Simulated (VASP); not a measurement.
# Si (P6_3/mmc) in VASP: further runs

One crystal, Si, is run at these levels: PBE; tasks: single point.

All numbers are computed with VASP 6.6.1; they aren't measurements. Logs are shortened: lines on timing, memory, paths and dates and some standing lists are left out, and cuts for length are marked.

## Step 1: The crystal as given

Symmetry: P6_3/mmc, No. 194, hexagonal system. The conventional cell has a = 2.502 Å, b = 2.502 Å, c = 4.236 Å, α = 90.00°, β = 90.00°, γ = 120.00°. Si (site symmetry -6m2) has 12 Si at 2.50 to 2.56 Å as nearest neighbours.

This isn't the form of Si at room conditions, which is diamond.

## Step 2: Single point, PBE

INCAR reads:

```
SYSTEM = Si
PREC = Accurate ; ENCUT = 520
EDIFF = 1E-6 ; ISMEAR = 0
SIGMA = 0.05 ; LREAL = .False.
LASPH = .True. ; NELM = 100
ALGO = Normal ; ISIF = 2
LWAVE = .False. ; LCHARG = .False.
GGA = PE ; NBANDS = 11
```

KPOINTS reads:

```
Automatic mesh
0
Gamma
  20 20 10
  0 0 0
```

POSCAR reads:

```
Si
1.0
    2.5018848829      0.0000000000      0.0000000000
   -1.2509424414      2.1666958659      0.0000000000
    0.0000000000      0.0000000000      4.2356998662
Si
2
Direct
    0.3333333333      0.6666666667      0.2500000000
    0.6666666667      0.3333333333      0.7500000000
```

Potentials or basis: VASP PAW PBE potentials, release 64 (Si).

Launch:

```
> cat potpaw_PBE.64/Si/POTCAR > POTCAR
> mpirun -np 1 vasp_std > vasp.out
```

OUTCAR:

```text
SYSTEM = Si
   PREC = Accurate
   ENCUT = 520
   EDIFF = 1E-6
   ISMEAR = 0
   LREAL = .False.
   LASPH = .True.
   NELM = 100
   ISIF = 2
   GGA = PE

 ion  position               nearest neighbor table
   1  0.333  0.667  0.250-   2 2.56   2 2.56   2 2.56   2 2.56   2 2.56   2 2.56
   2  0.667  0.333  0.750-   1 2.56   1 2.56   1 2.56   1 2.56   1 2.56   1 2.56

  LATTYP: Found a hexagonal cell.
 ALAT       =     2.5018848829
 C/A-ratio  =     1.6930035011

  Lattice vectors:

 A1 = (   2.5018848829,   0.0000000000,   0.0000000000)
 A2 = (  -1.2509424414,   2.1666958659,   0.0000000000)
 A3 = (   0.0000000000,   0.0000000000,   4.2356998662)

Analysis of symmetry for initial positions (statically):
=====================================================================
 Subroutine PRICEL returns:
 Original cell was already a primitive cell.

 Routine SETGRP: Setting up the symmetry group for a
 hexagonal supercell.

 Subroutine GETGRP returns: Found 24 space group operations
 (whereof 12 operations were pure point group operations)
 out of a pool of 24 trial point group operations.

The static configuration has the point symmetry D_3d.
 The point group associated with its full space group is D_6h.

Analysis of symmetry for dynamics (positions and initial velocities):
=====================================================================
 Subroutine PRICEL returns:
 Original cell was already a primitive cell.

 Routine SETGRP: Setting up the symmetry group for a
 hexagonal supercell.

 Subroutine GETGRP returns: Found 24 space group operations
 (whereof 12 operations were pure point group operations)
 out of a pool of 24 trial point group operations.

The dynamic configuration has the point symmetry D_3d.
 The point group associated with its full space group is D_6h.

 Subroutine INISYM returns: Found 24 space group operations
 (whereof 12 operations are pure point group operations),
 and found     1 'primitive' translations

----------------------------------------------------------------------------------------

                                     Primitive cell

  volume of cell :      22.9610

  direct lattice vectors                    reciprocal lattice vectors
     2.501884883  0.000000000  0.000000000     0.399698646  0.230766121  0.000000000
[... 93 lines left out ...]
   ISYM   =      2    0-nonsym 1-usesym 2-fastsym
   POTIM  = 0.5000    time-step for ionic-motion
   TEBEG  =    0.0;   TEEND  =   0.0 temperature during run
   PSTRESS=    0.0 pullay stress
   NELECT =       8.0000    total number of electrons
   NUPDOWN=      -1.0000    fix difference up-down
   EMIN   =  10.00;   EMAX   =-10.00  energy-range for DOS
   EFERMI =   0.00;   METHOD = LEGACY
   ISMEAR =     0;   SIGMA  =   0.05  broadening in eV -4-tet -1-fermi 0-gaus
   EFERMI_NEDOS =   21; number of points for ismear=-14 and -15
   IALGO  =     38    algorithm
   IMIX   =      4    mixing-type and parameters
     AMIX     =   0.40;   BMIX     =  1.00
     AMIX_MAG =   1.60;   BMIX_MAG =  1.00
  volume/ion in A,a.u.               =      11.48        77.47
  Fermi-wavevector in a.u.,A,eV,Ry     =   1.151970  2.176909 18.055420  1.327036
  Thomas-Fermi vector in A             =   2.288625
   LORBIT       =      0    0 simple, 1 ext, 2 COOP (PROOUT), +10 PAW based schemes
   GGA     = PE    functional components
   LHFCALC =     F    Hartree Fock is set to
   AEXX    =    0.0000 exact exchange contribution
   IVDW    =     0    specifies the selected vdW correction
   LEPSILON=     F    determine dielectric tensor
   LRPA    =     F    only Hartree local field effects (RPA)
 non-spin polarized calculation
 Gauss-broadening in eV      SIGMA  =   0.05
  energy-cutoff  :      520.00
  volume of cell :       22.96
 maximum number of plane-waves:       640
 NGX is ok and might be reduce to    20
   NGX =  9   NGY =  9   NGZ = 15

 number of electron       8.0000000 magnetization

 Free energy of the ion-electron system (eV)
  ---------------------------------------------------
  ext. energy  EPLUGINS =         0.00000000
  ---------------------------------------------------
  free energy    TOTEN  =        -9.37051292 eV

  energy without entropy =       -9.37021307  energy(sigma->0) =       -9.37036299

 E-fermi :  13.4666     XC(G=0): -12.1539

 val. band max:       13.3992560568   @ k =   0.2500   0.1500   0.4000
 cond. band min:      13.4702724099   @ k =   0.4000   0.1000   0.0000
 fundamental gap:      0.0710163531
 Fermi energy:        13.4665917203

 k-point     1 :       0.0000    0.0000    0.0000
  band No.  band energies     occupation
      1      -3.2554      2.00000
      2       4.5885      2.00000
      3       4.7666      2.00000
      4      24.2806      0.00000
      5      24.2806      0.00000
      6      24.9510      0.00000
      7      24.9510      0.00000
      8      25.1668      0.00000
      9      26.7168      0.00000
     10      28.9804      0.00000
     11      30.1356      0.00000
[... 309 lines left out ...]
 k-point    24 :       0.2500    0.1000    0.0000
  band No.  band energies     occupation
      1      -0.2620      2.00000
      2       7.4139      2.00000
      3       7.5900      2.00000
      4      11.7608      2.00000
      5      15.8513      0.00000
      6      19.0765      0.00000
      7      19.1784      0.00000
      8      22.9339      0.00000
      9      23.8629      0.00000
     10      24.5517      0.00000
     11      29.3299      0.00000

 [... further k-points ...]

------------------------ aborting loop because EDIFF is reached ----------------------------------------

  FORCE on cell =-STRESS in cart. coord.  units (eV):
  Direction    XX          YY          ZZ          XY          YZ          ZX
  --------------------------------------------------------------------------------------
  -------------------------------------------------------------------------------------
  Total        4.6123213      4.6123213      4.6170901      0.0000000      0.0000000      0.0000000
  in kB      321.8397475    321.8397475    322.1725032      0.0000000      0.0000000      0.0000000
  external PRESSURE =     321.9506661 kB  Pullay stress =       0.0000000 kB

 VOLUME and BASIS-vectors are now :
 -----------------------------------------------------------------------------
  energy-cutoff  :      520.00
  volume of cell :       22.96
      direct lattice vectors                 reciprocal lattice vectors
     2.501884883  0.000000000  0.000000000     0.399698646  0.230766121  0.000000000
    -1.250942441  2.166695866  0.000000000     0.000000000  0.461532242  0.000000000
     0.000000000  0.000000000  4.235699866     0.000000000  0.000000000  0.236088493

 POSITION                                       TOTAL-FORCE (eV/Angst)
 -----------------------------------------------------------------------------------
     -0.00000      1.44446      1.05892         0.000000      0.000000      0.000000
      1.25094      0.72223      3.17677        -0.000000     -0.000000      0.000000
 -----------------------------------------------------------------------------------
    total drift:                               -0.000000      0.000000     -0.000000

  FREE ENERGIE OF THE ION-ELECTRON SYSTEM (eV)
  ---------------------------------------------------
  free  energy   TOTEN  =        -9.3705129206 eV

  energy  without entropy=       -9.3702130692  energy(sigma->0) =       -9.37036299
```

Wall time 19 s (1 thread of AMD EPYC 9R45 (Zen 5), shared host); peak memory 0.13 GiB.

Results:

```yaml
Free_energy: -9.3705 eV
Pressure: 32.2 GPa
Band_gap_on_the_k_mesh: none (metal or under the smearing width)
```

Caveat: the pressure on the cell as given is tens of GPa.

## Step 3: Single point, PBE

This run uses another cell than the first one, of 12.05 Å³/atom, 1.050 times its volume.

INCAR reads:

```
PREC = Accurate ; ENCUT = 520
EDIFF = 1E-6 ; ISMEAR = 0
SIGMA = 0.05 ; LREAL = F
LASPH = T ; NELM = 100
ALGO = Normal ; ISIF = 2
LWAVE = F ; LCHARG = T
GGA = PE ; LELF = T
LVHAR = T ; NBANDS = 11
```

KPOINTS reads:

```
Automatic mesh
0
Gamma
  20 20 10
```

POSCAR reads:

```
Si
1.0
    2.5424463927      0.0000000000      0.0000000000
   -1.2712231963      2.2018231638      0.0000000000
    0.0000000000      0.0000000000      4.3067088723
Si
2
Direct
    0.3333333333      0.6666666667      0.2500000000
    0.6666666667      0.3333333333      0.7500000000
```

Potentials or basis: VASP PAW PBE potentials, release 64 (Si).

Launch:

```
> cat potpaw_PBE.64/Si/POTCAR > POTCAR
> mpirun -np 1 vasp_std > vasp.out
```

Wall time 20 s (1 thread of AMD EPYC 9R45 (Zen 5), shared host); peak memory 0.14 GiB.

It converged, with:

```
Free energy            : -9.5640 eV
Pressure               : 22.2 GPa
Band gap on the k mesh : none (metal or under the smearing width)
```

Stress tensor (GPa, compression positive):
```
22.15  0.00  0.00
 0.00 22.15  0.00
 0.00  0.00 22.23
```

Levels at points of the mesh, in eV from the Fermi level:
| k point | band 1 | band 2 | band 3 | band 4 | band 5 | band 6 | band 7 | band 8 |
| --- | --- | --- | --- | --- | --- | --- | --- | --- |
| (0.00, 0.00, 0.00) | -16.23 | -8.72 | -8.36 | 10.36 | 10.36 | 11.21 | 11.21 | 11.51 |
| (0.50, 0.00, 0.00) | -9.04 | -8.72 | -1.96 | -1.91 | -1.09 | -0.55 | 4.35 | 6.54 |
| (0.00, 0.00, 0.50) | -14.28 | -14.28 | 0.65 | 0.65 | 11.93 | 11.93 | 11.93 | 11.93 |
| (0.50, 0.00, 0.50) | -7.38 | -7.38 | -6.56 | -6.56 | 6.02 | 6.02 | 6.68 | 6.68 |

Caveat: so large a pressure means that the cell lies far from this level's equilibrium, or that cutoff or potentials fall short.

## Step 4: Single point, PBE

This run uses another cell than the first one, of 10.33 Å³/atom, 0.900 times its volume.

INCAR reads:

```
SYSTEM = Si
ALGO = Normal
EDIFF = 1E-6
ENCUT = 520
GGA = PE
ISIF = 2
ISMEAR = 0
LASPH = .True.
LCHARG = .False.
LREAL = .False.
LWAVE = .False.
NBANDS = 11
NELM = 80
PREC = Accurate
SIGMA = 0.05
```

KPOINTS reads:

```
k-points
0
Gamma
  20 20 12
  0 0 0
```

POSCAR reads:

```
Si
1.0
    2.4187041866      0.0000000000      0.0000000000
   -1.2093520933      2.0946592699      0.0000000000
    0.0000000000      0.0000000000      4.0788414303
Si
2
Direct
    0.3333333333      0.6666666667      0.2500000000
    0.6666666667      0.3333333333      0.7500000000
```

Launch:

```
> cat potpaw_PBE.64/Si/POTCAR > POTCAR
> mpirun -np 1 vasp_std > vasp.out
```

Run time: 20 s. Hardware: 1 thread of AMD EPYC 9R45 (Zen 5), shared host; peak memory 0.13 GiB.

Results (log left out):

- Free energy: -8.7184 eV
- Pressure: 60.9 GPa
- Band gap on the k mesh: none (metal or under the smearing width)

Stress tensor (GPa, compression positive):
```
60.85  0.00  0.00
 0.00 60.85  0.00
 0.00  0.00 60.98
```

Levels at points of the mesh, in eV from the Fermi level:
```csv
k point,band 2,band 3,band 4,band 5,band 6,band 7
"(0.00, 0.00, 0.00)",-9.48,-9.22,11.72,11.72,11.99,11.99
"(0.50, 0.00, 0.00)",-9.79,-2.32,-1.81,-1.13,-0.77,4.99
"(0.00, 0.00, 0.50)",-15.70,0.78,0.78,12.99,12.99,12.99
"(0.50, 0.00, 0.50)",-8.31,-7.04,-7.04,6.81,6.81,6.81
```

Caveat: the pressure on the cell as given is tens of GPa.

## Step 5: Single point, PBE

This run uses another cell than the first one, of 12.63 Å³/atom, 1.100 times its volume.

INCAR reads:

```
ALGO = Normal
EDIFF = 1E-6
ENCUT = 520
GGA = PE
ISIF = 2
ISMEAR = 0
LASPH = T
LCHARG = F
LREAL = F
LWAVE = F
NBANDS = 11
NELM = 100
PREC = Accurate
SIGMA = 0.05
```

KPOINTS reads:

```
k-points
0
Gamma
  20 20 10
```

POSCAR reads:

```
Si
1.0
    2.5798644872      0.0000000000      0.0000000000
   -1.2899322436      2.2342281842      0.0000000000
    0.0000000000      0.0000000000      4.3818622593
Si
2
Direct
    0.3333333333      0.6666666667      0.2500000000
    0.6666666667      0.3333333333      0.7500000000
```

Potentials or basis: VASP PAW PBE potentials, release 64 (Si).

Launch:

```
> cat potpaw_PBE.64/Si/POTCAR > POTCAR
> mpirun -np 1 vasp_std > vasp.out
```

OUTCAR:

```text
EDIFF = 1E-6
   ENCUT = 520
   GGA = PE
   ISIF = 2
   ISMEAR = 0
   LASPH = T
   LREAL = F
   NELM = 100
   PREC = Accurate

 ion  position               nearest neighbor table
   1  0.333  0.667  0.250-   2 2.65   2 2.65   2 2.65   2 2.65   2 2.65   2 2.65
   2  0.667  0.333  0.750-   1 2.65   1 2.65   1 2.65   1 2.65   1 2.65   1 2.65

  LATTYP: Found a hexagonal cell.
 ALAT       =     2.5798644872
 C/A-ratio  =     1.6984854364

  Lattice vectors:

 A1 = (   2.5798644872,   0.0000000000,   0.0000000000)
 A2 = (  -1.2899322436,   2.2342281842,   0.0000000000)
 A3 = (   0.0000000000,   0.0000000000,   4.3818622593)

Analysis of symmetry for initial positions (statically):
=====================================================================
 Subroutine PRICEL returns:
 Original cell was already a primitive cell.

 Routine SETGRP: Setting up the symmetry group for a
 hexagonal supercell.

 Subroutine GETGRP returns: Found 24 space group operations
 (whereof 12 operations were pure point group operations)
 out of a pool of 24 trial point group operations.
[... 175 lines left out ...]
  band No.  band energies     occupation
      1      -3.7114      2.00000
      2       3.4433      2.00000
      3       4.0081      2.00000
      4      22.0349      0.00000
      5      22.0349      0.00000
      6      23.0241      0.00000
      7      23.0241      0.00000
      8      23.3339      0.00000
      9      23.9348      0.00000
     10      26.5653      0.00000
     11      27.5746      0.00000
[... 309 lines left out ...]
 k-point    24 :       0.2500    0.1000    0.0000
  band No.  band energies     occupation
      1      -0.8912      2.00000
      2       6.1646      2.00000
      3       6.6737      2.00000
      4      10.3849      2.00000
      5      14.3235      0.00000
      6      17.0180      0.00000
      7      17.5881      0.00000
      8      20.6315      0.00000
      9      22.1179      0.00000
     10      22.4807      0.00000
     11      26.6814      0.00000

 [... further k-points ...]

------------------------ aborting loop because EDIFF is reached ----------------------------------------

  FORCE on cell =-STRESS in cart. coord.  units (eV):
  Direction    XX          YY          ZZ          XY          YZ          ZX
  --------------------------------------------------------------------------------------
  -------------------------------------------------------------------------------------
  Total        2.2975607      2.2975607      2.2879176      0.0000000      0.0000000      0.0000000
  in kB      145.7452595    145.7452595    145.1335514      0.0000000      0.0000000      0.0000000
  external PRESSURE =     145.5413568 kB  Pullay stress =       0.0000000 kB

 VOLUME and BASIS-vectors are now :
 -----------------------------------------------------------------------------
  energy-cutoff  :      520.00
  volume of cell :       25.26
      direct lattice vectors                 reciprocal lattice vectors
     2.579864487  0.000000000  0.000000000     0.387617259  0.223790929  0.000000000
    -1.289932244  2.234228184  0.000000000     0.000000000  0.447581857  0.000000000
     0.000000000  0.000000000  4.381862259     0.000000000  0.000000000  0.228213472

 POSITION                                       TOTAL-FORCE (eV/Angst)
 -----------------------------------------------------------------------------------
     -0.00000      1.48949      1.09547        -0.000000      0.000000      0.000000
      1.28993      0.74474      3.28640         0.000000     -0.000000      0.000000
 -----------------------------------------------------------------------------------
    total drift:                               -0.000000      0.000000     -0.000000

  FREE ENERGIE OF THE ION-ELECTRON SYSTEM (eV)
  ---------------------------------------------------
  free  energy   TOTEN  =        -9.6942815264 eV

  energy  without entropy=       -9.6934110576  energy(sigma->0) =       -9.69384629
```

OSZICAR:

```text
N       E                     dE             d eps       ncg     rms          rms(c)
DAV:   1     0.578622369321E+01    0.57862E+01   -0.35808E+03  5824   0.625E+02
DAV:   2    -0.934720114405E+01   -0.15133E+02   -0.14535E+02  7657   0.862E+01
DAV:   3    -0.974454633956E+01   -0.39735E+00   -0.39300E+00  7570   0.112E+01
DAV:   4    -0.974578586711E+01   -0.12395E-02   -0.12391E-02  7095   0.781E-01
DAV:   5    -0.974578948675E+01   -0.36196E-05   -0.36180E-05  7323   0.393E-02    0.491E+00
DAV:   6    -0.971335078866E+01    0.32439E-01   -0.73138E-03  6624   0.417E-01    0.273E+00
DAV:   7    -0.969444202984E+01    0.18909E-01   -0.14514E-02  6385   0.589E-01    0.173E-01
DAV:   8    -0.969428244281E+01    0.15959E-03   -0.18117E-04  8400   0.951E-02    0.167E-02
DAV:   9    -0.969428152641E+01    0.91640E-06   -0.30615E-06  6878   0.103E-02
   1 F= -.96942815E+01 E0= -.96938463E+01  d E =-.870469E-03
```

stdout:

```text
POSCAR found type information on POSCAR Si
 POSCAR found :  1 types and       2 ions
 scaLAPACK will be used
 LDA part: xc-table for (Slater+PW92), standard interpolation
 POSCAR, INCAR and KPOINTS ok, starting setup
 FFT: planning ... GRIDC
 FFT: planning ... GRID_SOFT
 FFT: planning ... GRID
 WAVECAR not read
 entering main loop
```

Run time: 23 s. Hardware: 1 thread of AMD EPYC 9R45 (Zen 5), shared host; peak memory 0.14 GiB.

What came out:

- Free energy: -9.6943 eV
- Pressure: 14.6 GPa
- Band gap on the k mesh: none (metal or under the smearing width)

## Step 6: The runs side by side

| cell | k mesh | gap on the mesh (eV) | pressure (GPa) |
| --- | --- | --- | --- |
| P6_3/mmc, 11.48 Å³/atom | 20 × 20 × 10 | none | 32.2 |
| P6_3/mmc, 12.05 Å³/atom | 20 × 20 × 10 | none | 22.2 |
| P6_3/mmc, 10.33 Å³/atom | 20 × 20 × 12 | none | 60.9 |
| P6_3/mmc, 12.63 Å³/atom | 20 × 20 × 10 | none | 14.6 |

Alike in all rows: task single point; level PBE; potentials or basis VASP PAW PBE potentials, release 64 (Si); no spin polarisation; cutoff (eV) 520; smearing gaussian 0.05 eV.

Every run on the cell as given and a fine mesh finds a metal.

Caveats: the pressure on the cell as given is tens of GPa (some runs); so large a pressure means that the cell lies far from this level's equilibrium, or that cutoff or potentials fall short (some runs).

Absolute energies hang on the potentials; compare differences alone.
